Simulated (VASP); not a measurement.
CsGeI3:

```
I Cs Ge
1.0
     4.20863    2.42985    3.56159
    -4.20863    2.42985    3.56159
     0.00000   -4.85971    3.56159
I Cs Ge
3 1 1
Direct
  0.50693 0.99874 0.50693
  0.50693 0.50693 0.99874
  0.99874 0.50693 0.50693
  0.01000 0.01000 0.01000
  0.53943 0.53943 0.53943
```

| Property | Result |
| --- | --- |
| Program | VASP 6.6.1 |
| Task | relaxation of cell and atoms |
| Functional | PBE |
| Potentials or basis | VASP PAW PBE potentials, release 64 (I, Cs_sv, Ge_d) |
| Cutoff | 600 eV |
| k mesh | 4 × 4 × 4 |
| Occupations | fermi-dirac, width 0.1 eV |
| Spin | no spin polarisation |

At the start: pressure 0.7 GPa; volume 43.71 Å³/atom.

How do energy, volume and symmetry change on relaxing?

Over 6 steps the energy falls by 6.0 meV/atom and the volume is 46.50 Å³/atom (+6.4 %); space group R3m (No. 160, to 0.05 Å).

Step by step:
| step | energy change (eV) | largest force (eV/Å) | pressure (GPa) | volume (Å³) |
| --- | --- | --- | --- | --- |
| 1 | 0.0000 | 0.0663 | 0.73 | 218.53 |
| 2 | -0.0181 | 0.1541 | 0.19 | 224.89 |
| 3 | -0.0193 | 0.2051 | 0.00 | 227.50 |
| 4 | -0.0226 | 0.1739 | 0.11 | 228.44 |
| 5 | -0.0289 | 0.0606 | 0.00 | 231.25 |
| 6 | -0.0298 | 0.0066 | 0.01 | 232.49 |

Final structure:
```
CELL_PARAMETERS angstrom
4.28968 2.47665 3.64722
-4.28968 2.47665 3.64722
0.00000 -4.95330 3.64722
ATOMIC_POSITIONS crystal
I 0.50585 0.99538 0.50585
I 0.50585 0.50585 0.99538
I 0.99538 0.50585 0.50585
Cs 0.01010 0.01010 0.01010
Ge 0.54484 0.54484 0.54484
```

Time and hardware: the PBE cell relaxation behind this (5 atoms in its input) took 3.8 min on one MPI rank of Intel Xeon 6975P-C (Granite Rapids). Command: `mpirun -np 1 vasp_std > vasp.out`. The host was shared with other jobs, which can slow a run.
